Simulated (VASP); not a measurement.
# CoSi: structure and properties in VASP, part 4 of 8

How well does PBE + D3(BJ) + U reproduce what experiment finds for CoSi? The cell is relaxed first, and properties follow on it. The start is a cell from a database of measured crystal structures.

VASP 6.6.1; PBE with D3(BJ), DFT+U (Co d 5 eV), spin-polarised from a ferromagnetic start; plane waves and PAW (Co, Si).

Still holding for the runs below: The magnetic state follows from one typed start and may not be the lowest. The k-mesh is coarse for a metal. A U on the itinerant d states of such a compound is hard to justify; it moves the bands at the Fermi level and favours large moments.

So far. Step 2 (Full relaxation (PBE + D3(BJ) + U)): It ends with a largest force of 0.008 eV/Å and a pressure of 0.07 GPa. The volume lies -2.7 % from that of the database's start, which holds the thermal and zero-point expansion of its experiment. Step 3 (Second relaxation): It ends with a largest force of 0.009 eV/Å and a pressure of 0.00 GPa. The volume moved by under 0.01 %: the run met its threshold at the first step.

The database entry behind the starting cell differs from later determinations by our own check (0.1 to 0.3 % short, probably kX units), so it need not match the best structure at ambient conditions.

### Step 4. Density, ELF and potential (PBE + D3(BJ) + U)

The relaxed cell gets a fresh self-consistent run, on a basis set for its own volume, to fix the density and to check the remaining stress.

File INCAR:

```
SYSTEM = CoSi
PREC = Accurate
ENCUT = 400
EDIFF = 1E-06
NELM = 100
ISMEAR = 0
SIGMA = 0.05
LREAL = .FALSE.
ALGO = Normal
GGA = PE
IVDW = 12
NBANDS = 43
ISPIN = 2
MAGMOM = 2 2 2 2 0 0 0 0
LDAU = .TRUE.
LDAUTYPE = 2
LDAUL = 2 -1
LDAUU = 5 0
LDAUJ = 0 0
LDAUPRINT = 1
LASPH = .TRUE.
LMAXMIX = 4
LORBIT = 11
LWAVE = .FALSE.
LCHARG = .TRUE.
ISIF = 2
LELF = .TRUE.
LVHAR = .TRUE.
```

File POSCAR:

```
CoSi
1.0
    4.3984237594      0.0000000000      0.0000000000
    0.0000000000      4.3984237594      0.0000000000
    0.0000000000      0.0000000000      4.3984237594
Co Si
4 4
Direct
    0.1400591412      0.1400591412      0.1400591412
    0.3599408588      0.8599408588      0.6400591412
    0.6400591412      0.3599408588      0.8599408588
    0.8599408588      0.6400591412      0.3599408588
    0.8440961369      0.8440961369      0.8440961369
    0.6559038631      0.1559038631      0.3440961369
    0.3440961369      0.6559038631      0.1559038631
    0.1559038631      0.3440961369      0.6559038631
```

File KPOINTS:

```
Automatic mesh
0
Gamma
5 5 5
0 0 0
```

The projector-augmented-wave data sets are Co and Si (PBE family, release 64).

The run is started by

```console
> mpirun -np 4 vasp_std
```

The program printed:

```text
[banner, memory and clock lines left out]
running    4 mpi-ranks, on    1 nodes
 distrk:  each k-point on    4 cores,    1 groups
 distr:  one band on    1 cores,    4 groups

 POSCAR found type information on POSCAR CoSi
 POSCAR found :  2 types and       8 ions
 LDA part: xc-table for (Slater+PW92), standard interpolation
|                                                                             |
|           W    W    AA    RRRRR   N    N  II  N    N   GGGG   !!!           |
|           W    W   A  A   R    R  NN   N  II  NN   N  G    G  !!!           |
|           W    W  A    A  R    R  N N  N  II  N N  N  G       !!!           |
|           W WW W  AAAAAA  RRRRR   N  N N  II  N  N N  G  GGG   !            |
|           WW  WW  A    A  R   R   N   NN  II  N   NN  G    G                |
|           W    W  A    A  R    R  N    N  II  N    N   GGGG   !!!           |
|                                                                             |
|     The number of bands has been changed from the values supplied in        |
|     The orbitals not found in the WAVECAR file will be initialized with     |
|     random numbers, which is usually adequate. For correlated               |
|     calculations, however, you should redo the groundstate calculation.     |
|     I found NBANDS = 43. Now, NBANDS = 44.                                  |
|                                                                             |

 POSCAR, INCAR and KPOINTS ok, starting setup
 FFT: planning ... GRIDC
 FFT: planning ... GRID_SOFT
 FFT: planning ... GRID
 WAVECAR not read
 entering main loop
       N       E                     dE             d eps       ncg     rms          rms(c)
DAV:   1     0.335026064377E+03    0.33503E+03   -0.17887E+04  1936   0.114E+03
DAV:   2    -0.959494629789E+01   -0.34462E+03   -0.31877E+03  1940   0.280E+02
DAV:   3    -0.385898536656E+02   -0.28995E+02   -0.27212E+02  2132   0.972E+01
DAV:   4    -0.393779050992E+02   -0.78805E+00   -0.78354E+00  2280   0.157E+01
DAV:   5    -0.394012341385E+02   -0.23329E-01   -0.23320E-01  2372   0.241E+00    0.290E+01
DAV:   6    -0.430548894417E+02   -0.36537E+01   -0.36382E+01  2268   0.911E+01    0.203E+01
DAV:   7    -0.374637203828E+02    0.55912E+01   -0.18689E+01  2224   0.668E+01    0.821E+00
DAV:   8    -0.375964780310E+02   -0.13276E+00   -0.10925E+00  2568   0.741E+00    0.568E+00
DAV:   9    -0.376812285101E+02   -0.84750E-01   -0.15030E-01  2592   0.429E+00    0.284E+00
DAV:  10    -0.377745084253E+02   -0.93280E-01   -0.71855E-02  2972   0.311E+00    0.151E+00
DAV:  11    -0.378239649782E+02   -0.49457E-01   -0.46479E-02  3080   0.236E+00    0.527E-01
DAV:  12    -0.378396264297E+02   -0.15661E-01   -0.20711E-02  2812   0.135E+00    0.244E-01
DAV:  13    -0.378428380918E+02   -0.32117E-02   -0.74460E-03  2480   0.682E-01    0.118E-01
DAV:  14    -0.378435228881E+02   -0.68480E-03   -0.12030E-03  2464   0.272E-01    0.787E-02
DAV:  15    -0.378436863474E+02   -0.16346E-03   -0.35013E-04  2500   0.148E-01    0.372E-02
DAV:  16    -0.378437811452E+02   -0.94798E-04   -0.99829E-05  2856   0.100E-01    0.198E-02
DAV:  17    -0.378438236054E+02   -0.42460E-04   -0.38424E-05  2516   0.569E-02    0.155E-02
DAV:  18    -0.378438768452E+02   -0.53240E-04   -0.30083E-05  2536   0.851E-02    0.980E-03
DAV:  19    -0.378439057351E+02   -0.28890E-04   -0.48613E-05  2768   0.872E-02    0.629E-03
DAV:  20    -0.378439101003E+02   -0.43652E-05   -0.15708E-05  1980   0.309E-02    0.307E-03
DAV:  21    -0.378439107980E+02   -0.69771E-06   -0.36394E-06  1552   0.126E-02
   1 F= -.41871015E+02 E0= -.41870259E+02  d E =-.151202E-02  mag=     4.0000
```

Elapsed: 27 s, on 4 MPI ranks of Intel Xeon Platinum 8259CL at 2.50GHz (Skylake/Cascade Lake), shared host; peak memory 0.59 GiB.

Parts of OUTCAR (step 4):

```text
 Found     11 irreducible k-points:

   k-points           NKPTS =     11   k-points in BZ     NKDIM =     11   number of bands    NBANDS=     44

   NELECT =      52.0000    total number of electrons

atom =   1  type =  1  l = 2

 onsite density matrix

spin component  1

  0.8965 -0.0169 -0.0122 -0.0169  0.0004
 -0.0169  0.8965  0.0057 -0.0169 -0.0107
 -0.0122  0.0057  0.8751  0.0064 -0.0000
 -0.0169 -0.0169  0.0064  0.8965  0.0103
  0.0004 -0.0107 -0.0000  0.0103  0.8751

spin component  2

  0.6231  0.1110  0.1523  0.1110 -0.0370
  0.1110  0.6231 -0.0441  0.1110  0.1504
  0.1523 -0.0441  0.7125 -0.1082  0.0000
  0.1110  0.1110 -0.1082  0.6231 -0.1134
 -0.0370  0.1504  0.0000 -0.1134  0.7125

 occupancies and eigenvectors

  o =  0.3958  v =  0.0000  0.0000  0.0000  0.0000  0.0000  0.1424 -0.6632  0.0171  0.5208  0.5180      0.0000  0.0000  0.0000  0.0000  0.0000  0.0000  0.0000  0.0000  0.0000  0.0000
  o =  0.3958  v =  0.0000  0.0000  0.0000  0.0000  0.0000 -0.6836  0.2184  0.5180  0.4652 -0.0171      0.0000  0.0000  0.0000  0.0000  0.0000  0.0000  0.0000  0.0000  0.0000  0.0000
  o =  0.8288  v =  0.0000  0.0000  0.0000  0.0000  0.0000 -0.2340 -0.1884 -0.6278  0.4223 -0.5808      0.0000  0.0000  0.0000  0.0000  0.0000  0.0000  0.0000  0.0000  0.0000  0.0000
  o =  0.8288  v =  0.0000  0.0000  0.0000  0.0000  0.0000  0.3526 -0.3789  0.5808  0.0263 -0.6278      0.0000  0.0000  0.0000  0.0000  0.0000  0.0000  0.0000  0.0000  0.0000  0.0000
  o =  0.8450  v =  0.0000  0.0000  0.0000  0.0000  0.0000 -0.5774 -0.5774 -0.0000 -0.5774 -0.0000      0.0000  0.0000  0.0000  0.0000  0.0000  0.0000  0.0000  0.0000  0.0000  0.0000
  o =  0.8626  v =  0.5774  0.5774  0.0000  0.5774 -0.0000  0.0000  0.0000  0.0000  0.0000  0.0000      0.0000  0.0000  0.0000  0.0000  0.0000  0.0000  0.0000  0.0000  0.0000  0.0000
  o =  0.8700  v = -0.1303  0.2652 -0.4371 -0.1349  0.8387  0.0000  0.0000  0.0000  0.0000  0.0000      0.0000  0.0000  0.0000  0.0000  0.0000  0.0000  0.0000  0.0000  0.0000  0.0000
  o =  0.8700  v = -0.2310  0.0026 -0.8387  0.2284 -0.4371  0.0000  0.0000  0.0000  0.0000  0.0000      0.0000  0.0000  0.0000  0.0000  0.0000  0.0000  0.0000  0.0000  0.0000  0.0000
  o =  0.9185  v = -0.7259  0.5912  0.3015  0.1347 -0.1210  0.0000  0.0000  0.0000  0.0000  0.0000      0.0000  0.0000  0.0000  0.0000  0.0000  0.0000  0.0000  0.0000  0.0000  0.0000
  o =  0.9185  v = -0.2635 -0.4968  0.1210  0.7604  0.3015  0.0000  0.0000  0.0000  0.0000  0.0000      0.0000  0.0000  0.0000  0.0000  0.0000  0.0000  0.0000  0.0000  0.0000  0.0000

atom =   2  type =  1  l = 2

 onsite density matrix

spin component  1

  0.8965  0.0169 -0.0122  0.0169  0.0004
  0.0169  0.8965 -0.0057 -0.0169  0.0107
 -0.0122 -0.0057  0.8751 -0.0064 -0.0000
  0.0169 -0.0169 -0.0064  0.8965 -0.0103
  0.0004  0.0107 -0.0000 -0.0103  0.8751

spin component  2

  0.6231 -0.1110  0.1523 -0.1110 -0.0370
 -0.1110  0.6231  0.0441  0.1110 -0.1504
  0.1523  0.0441  0.7125  0.1082  0.0000
 -0.1110  0.1110  0.1082  0.6231  0.1134
 -0.0370 -0.1504  0.0000  0.1134  0.7125

 occupancies and eigenvectors

  o =  0.3958  v =  0.0000  0.0000  0.0000  0.0000  0.0000 -0.1007  0.5481  0.1937 -0.6488  0.4807      0.0000  0.0000  0.0000  0.0000  0.0000  0.0000  0.0000  0.0000  0.0000  0.0000
  o =  0.3958  v =  0.0000  0.0000  0.0000  0.0000  0.0000  0.6910  0.4327 -0.4807  0.2583  0.1937      0.0000  0.0000  0.0000  0.0000  0.0000  0.0000  0.0000  0.0000  0.0000  0.0000
  o =  0.8288  v =  0.0000  0.0000  0.0000  0.0000  0.0000  0.1748  0.4211  0.1594 -0.2463 -0.8402      0.0000  0.0000  0.0000  0.0000  0.0000  0.0000  0.0000  0.0000  0.0000  0.0000
  o =  0.8288  v =  0.0000  0.0000  0.0000  0.0000  0.0000  0.3854  0.0413  0.8402  0.3441  0.1594      0.0000  0.0000  0.0000  0.0000  0.0000  0.0000  0.0000  0.0000  0.0000  0.0000
  o =  0.8450  v =  0.0000  0.0000  0.0000  0.0000  0.0000  0.5774 -0.5774 -0.0000 -0.5774  0.0000      0.0000  0.0000  0.0000  0.0000  0.0000  0.0000  0.0000  0.0000  0.0000  0.0000
  o =  0.8626  v =  0.5774 -0.5774 -0.0000 -0.5774 -0.0000  0.0000  0.0000  0.0000  0.0000  0.0000      0.0000  0.0000  0.0000  0.0000  0.0000  0.0000  0.0000  0.0000  0.0000  0.0000
  o =  0.8700  v = -0.2308 -0.0022 -0.8379 -0.2286 -0.4385  0.0000  0.0000  0.0000  0.0000  0.0000      0.0000  0.0000  0.0000  0.0000  0.0000  0.0000  0.0000  0.0000  0.0000  0.0000
  o =  0.8700  v = -0.1307 -0.2652 -0.4385  0.1345  0.8379  0.0000  0.0000  0.0000  0.0000  0.0000      0.0000  0.0000  0.0000  0.0000  0.0000  0.0000  0.0000  0.0000  0.0000  0.0000
  o =  0.9185  v = -0.3904 -0.7722  0.1548  0.3818 -0.2856  0.0000  0.0000  0.0000  0.0000  0.0000      0.0000  0.0000  0.0000  0.0000  0.0000  0.0000  0.0000  0.0000  0.0000  0.0000
  o =  0.9185  v =  0.6662 -0.0050 -0.2856  0.6712 -0.1548  0.0000  0.0000  0.0000  0.0000  0.0000      0.0000  0.0000  0.0000  0.0000  0.0000  0.0000  0.0000  0.0000  0.0000  0.0000

atom =   3  type =  1  l = 2

 onsite density matrix

spin component  1

  0.8965  0.0169  0.0122 -0.0169 -0.0004
  0.0169  0.8965  0.0057  0.0169 -0.0107
  0.0122  0.0057  0.8751 -0.0064  0.0000
 -0.0169  0.0169 -0.0064  0.8965 -0.0103
 -0.0004 -0.0107  0.0000 -0.0103  0.8751

spin component  2

  0.6231 -0.1110 -0.1523  0.1110  0.0370
 -0.1110  0.6231 -0.0441 -0.1110  0.1504
 -0.1523 -0.0441  0.7125  0.1082  0.0000
[...]
o =  0.8700  v = -0.0409  0.2065  0.1768  0.2474  0.9291  0.0000  0.0000  0.0000  0.0000  0.0000      0.0000  0.0000  0.0000  0.0000  0.0000  0.0000  0.0000  0.0000  0.0000  0.0000
  o =  0.8700  v =  0.2621  0.1664 -0.9291 -0.0956  0.1768  0.0000  0.0000  0.0000  0.0000  0.0000      0.0000  0.0000  0.0000  0.0000  0.0000  0.0000  0.0000  0.0000  0.0000  0.0000
  o =  0.9185  v = -0.1359 -0.7263 -0.0465 -0.5904  0.3215  0.0000  0.0000  0.0000  0.0000  0.0000      0.0000  0.0000  0.0000  0.0000  0.0000  0.0000  0.0000  0.0000  0.0000  0.0000
  o =  0.9185  v = -0.7602 -0.2624 -0.3215  0.4978 -0.0465  0.0000  0.0000  0.0000  0.0000  0.0000      0.0000  0.0000  0.0000  0.0000  0.0000  0.0000  0.0000  0.0000  0.0000  0.0000

atom =   4  type =  1  l = 2

 onsite density matrix

spin component  1

  0.8965 -0.0169  0.0122  0.0169 -0.0004
 -0.0169  0.8965 -0.0057  0.0169  0.0107
  0.0122 -0.0057  0.8751  0.0064 -0.0000
  0.0169  0.0169  0.0064  0.8965  0.0103
 -0.0004  0.0107 -0.0000  0.0103  0.8751

spin component  2

  0.6231  0.1110 -0.1523 -0.1110  0.0370
  0.1110  0.6231  0.0441 -0.1110 -0.1504
 -0.1523  0.0441  0.7125 -0.1082  0.0000
 -0.1110 -0.1110 -0.1082  0.6231 -0.1134
  0.0370 -0.1504  0.0000 -0.1134  0.7125

 occupancies and eigenvectors

  o =  0.3958  v =  0.0000  0.0000  0.0000  0.0000  0.0000  0.1687 -0.6712  0.0030 -0.5024 -0.5183      0.0000  0.0000  0.0000  0.0000  0.0000  0.0000  0.0000  0.0000  0.0000  0.0000
  o =  0.3958  v =  0.0000  0.0000  0.0000  0.0000  0.0000 -0.6776  0.1927 -0.5183 -0.4849 -0.0030      0.0000  0.0000  0.0000  0.0000  0.0000  0.0000  0.0000  0.0000  0.0000  0.0000
  o =  0.8288  v =  0.0000  0.0000  0.0000  0.0000  0.0000 -0.0748  0.3981 -0.0517  0.3233 -0.8537      0.0000  0.0000  0.0000  0.0000  0.0000  0.0000  0.0000  0.0000  0.0000  0.0000
  o =  0.8288  v =  0.0000  0.0000  0.0000  0.0000  0.0000 -0.4165  0.1434  0.8537 -0.2731 -0.0517      0.0000  0.0000  0.0000  0.0000  0.0000  0.0000  0.0000  0.0000  0.0000  0.0000
  o =  0.8450  v =  0.0000  0.0000  0.0000  0.0000  0.0000  0.5774  0.5774  0.0000 -0.5774 -0.0000      0.0000  0.0000  0.0000  0.0000  0.0000  0.0000  0.0000  0.0000  0.0000  0.0000
  o =  0.8626  v =  0.5774  0.5774  0.0000 -0.5774 -0.0000  0.0000  0.0000  0.0000  0.0000  0.0000      0.0000  0.0000  0.0000  0.0000  0.0000  0.0000  0.0000  0.0000  0.0000  0.0000
  o =  0.8700  v =  0.2618 -0.0940 -0.9380  0.1678 -0.1207  0.0000  0.0000  0.0000  0.0000  0.0000      0.0000  0.0000  0.0000  0.0000  0.0000  0.0000  0.0000  0.0000  0.0000  0.0000
  o =  0.8700  v =  0.0426 -0.2480 -0.1207 -0.2054  0.9380  0.0000  0.0000  0.0000  0.0000  0.0000      0.0000  0.0000  0.0000  0.0000  0.0000  0.0000  0.0000  0.0000  0.0000  0.0000
  o =  0.9185  v = -0.7311  0.1504 -0.3109 -0.5808 -0.0942  0.0000  0.0000  0.0000  0.0000  0.0000      0.0000  0.0000  0.0000  0.0000  0.0000  0.0000  0.0000  0.0000  0.0000  0.0000
  o =  0.9185  v = -0.2485  0.7574 -0.0942  0.5090  0.3109  0.0000  0.0000  0.0000  0.0000  0.0000      0.0000  0.0000  0.0000  0.0000  0.0000  0.0000  0.0000  0.0000  0.0000  0.0000

 E-fermi :  13.0432

 spin component 1
 k-point     1 :       0.0000    0.0000    0.0000
  band No.  band energies     occupation
    ...
     23       9.9428      1.00000
     24       9.9428      1.00000
     25      10.6129      1.00000
     26      10.6129      1.00000
     27      10.6129      1.00000
     28      14.2086      0.00000
     29      14.2086      0.00000
     30      14.2086      0.00000
     31      14.4850      0.00000
     32      14.4850      0.00000
    ...

 k-point     2 :       0.2000    0.0000    0.0000
  band No.  band energies     occupation
    ...
     23       9.8447      1.00000
     24       9.9588      1.00000
     25      10.4709      1.00000
     26      10.5927      1.00000
     27      11.7781      1.00000
     28      13.1314      0.00631
     29      13.1476      0.00158
     30      13.5507      0.00000
     31      14.0194      0.00000
     32      15.2838      0.00000
    ...

 k-point     4 :       0.2000    0.2000    0.0000
  band No.  band energies     occupation
    ...
     24       9.8683      1.00000
     25      10.4044      1.00000
     26      10.7745      1.00000
     27      11.7625      1.00000
     28      13.0375      0.56464
     29      13.1249      0.01046
     30      13.6835      0.00000
     31      14.0900      0.00000
     32      14.4494      0.00000
     33      16.0716      0.00000
    ...

 k-point     5 :       0.4000    0.2000    0.0000
  band No.  band energies     occupation
    ...
     24       9.9153      1.00000
     25       9.9959      1.00000
     26      10.2931      1.00000
     27      12.1963      1.00000
     28      12.6912      1.00000
     29      13.1361      0.00430
     30      13.6932      0.00000
     31      14.3691      0.00000
     32      15.1765      0.00000
     33      15.4397      0.00000
    ...

 Edisp (eV)   -4.02710

  Total       0.00568     0.00568     0.00568    -0.00000     0.00000     0.00000
  in kB       0.10687     0.10687     0.10687    -0.00000     0.00000     0.00000
  external pressure =        0.11 kB  Pullay stress =        0.00 kB

 POSITION                                       TOTAL-FORCE (eV/Angst)
 -----------------------------------------------------------------------------------
      0.61604      0.61604      0.61604         0.005345      0.005345      0.005345
      1.58317      3.78238      2.81525        -0.005345     -0.005345      0.005345
      2.81525      1.58317      3.78238         0.005345     -0.005345     -0.005345
      3.78238      2.81525      1.58317        -0.005345      0.005345     -0.005345
      3.71269      3.71269      3.71269        -0.000944     -0.000944     -0.000944
      2.88494      0.68573      1.51348         0.000944      0.000944     -0.000944
      1.51348      2.88494      0.68573        -0.000944      0.000944      0.000944
      0.68573      1.51348      2.88494         0.000944     -0.000944      0.000944
 -----------------------------------------------------------------------------------
    total drift:                                0.000001      0.000001      0.000000

  FREE ENERGIE OF THE ION-ELECTRON SYSTEM (eV)
  ---------------------------------------------------
  free  energy   TOTEN  =       -41.8710154987 eV

  energy  without entropy=      -41.8695034744  energy(sigma->0) =      -41.87025949

[... 13 parts as in an earlier step ...]

[... 6 further parts left out ...]
```

With spin, VASP writes an ELF for each channel.

This step gave:

```yaml
scf_cycles: 21
bands: 44
pressure: 0.01069 GPa
```

Valence electrons inside each PAW sphere by angular momentum. Sphere charges, by row:

| atom | s (e) | p (e) | d (e) | tot (e) |
| --- | --- | --- | --- | --- |
| Co1 | 0.444 | 0.649 | 7.692 | 8.785 |
| Co2 | 0.444 | 0.649 | 7.692 | 8.785 |
| Co3 | 0.444 | 0.649 | 7.692 | 8.785 |
| Co4 | 0.444 | 0.649 | 7.692 | 8.785 |
| Si5 | 0.737 | 0.893 | 0 | 1.629 |
| Si6 | 0.737 | 0.893 | 0 | 1.629 |
| Si7 | 0.737 | 0.893 | 0 | 1.629 |
| Si8 | 0.737 | 0.893 | 0 | 1.629 |

Spin density in the ac plane at fractional y = 0.140, with atoms of Co and Si within 0.2 Å of it.

Ten even steps from '0' (0.0 e/Å³) to '9' (1.5 e/Å³), each cell a mean:
```
00000000000000
00000000000000
00000000000000
00000000000000
00000000000000
00000000000000
00000000000000
00000000000000
00000000000000
00110000000000
14641000000000
37961000000000
37741000000000
13310000000000
```
Columns run along a (4.4 Å), rows up along c (4.4 Å). Atoms in or near the plane, at fractional coordinates: Co at (0.14, 0.14), Si at (0.66, 0.34).

ELF of up spins in the ac plane at fractional y = 0.140, with atoms of Co and Si within 0.2 Å of it. It is the smooth field of the valence electrons, not physical close to the nuclei.

Ten even steps from '_' (0.00) to '@' (0.64), each cell a mean:
```
--------------::----====++==
++++++++++==--::----==++****
%%%%%%%%##++--::----==++**##
%%@@@@@@##++==------==++****
##%%@@@@%%++====++++**++++++
**##@@@@##++++##%%%%%%**++==
++##%%%%##**##@@@@@@%%##++++
++++******##@@@@**====####**
==------==##@@%%--..--##%%**
--::::::--**@@%%==..==%%@@++
::____..--++%%@@##++##@@%%==
________::==**@@@@@@@@@@++--
..______::--==**########==--
::..__..::::--======++++==--
```
Columns run along a (4.4 Å), rows up along c (4.4 Å). Atoms in or near the plane, at fractional coordinates: Co at (0.14, 0.14), Si at (0.66, 0.34).

Electrostatic potential energy in the ac plane at fractional y = 0.140, with atoms of Co and Si within 0.2 Å of it. With pseudopotentials it is smooth inside the atoms' cores, unlike the true potential.

Values in eV, 14 rows by 14 columns, each cell a mean:
```
 -5  -9 -10  -7  -2   0   0  -1  -3  -5  -4  -2  -1  -2
 -2  -4  -4  -3  -1   0   0  -2  -5  -7  -5  -3  -2  -1
 -3  -5  -5  -4  -2  -1   0  -2  -4  -6  -5  -3  -2  -2
 -5  -7  -9  -8  -5  -2  -1  -1  -2  -3  -2  -2  -2  -2
 -6  -9 -11  -9  -6  -3  -1  -1  -2  -2  -2  -1  -1  -2
 -5  -7  -9  -8  -5  -3  -2  -3  -5  -7  -6  -3  -2  -2
 -2  -4  -5  -4  -3  -2  -4  -9 -19 -26 -19  -9  -4  -2
 -1  -2  -2  -2  -1  -2  -6 -28 -60 -77 -61 -27  -7  -2
 -3  -5  -6  -4  -2  -3  -9 -44 -84 -94 -84 -43 -10  -3
-10 -20 -26 -16  -7  -4  -9 -41 -80 -93 -80 -40 -10  -5
-29 -62 -74 -49 -16  -5  -6 -21 -47 -62 -48 -20  -7  -8
-48 -88 -94 -74 -26  -6  -3  -7 -14 -19 -14  -7  -5 -10
-39 -79 -88 -62 -20  -4  -1  -2  -4  -5  -4  -2  -3  -8
-18 -39 -48 -29 -10  -2   0   0  -2  -3  -2  -1  -2  -5
```
Columns run along a (4.4 Å; values clipped at the 3rd and 97th percentile), rows up along c (4.4 Å). Atoms in or near the plane, at fractional coordinates: Co at (0.14, 0.14), Si at (0.66, 0.34).

In this run the pressure is 0.01 GPa, small enough to go on.

(Continued in part 5 of 8.)

[Lines on the potential files, build, host, timing and source positions are cut from VASP's logs without a mark.]

[Logs are printed without paths, hosts, clocks, repeated set-up lines and the standing remarks that a program may print on its own settings, such as how far it seeks lower states.]

[Hosts, paths, dates, database ids (printed as entryN), source tags and the programs' standing remarks are cut or masked in the printed files.]

[A measured line is paired with the nearest computed mode of its activity, which favours agreement.]

[In band tables of VASP the shares of atoms and orbitals are scaled to a sum of 1 inside the atoms' spheres.]
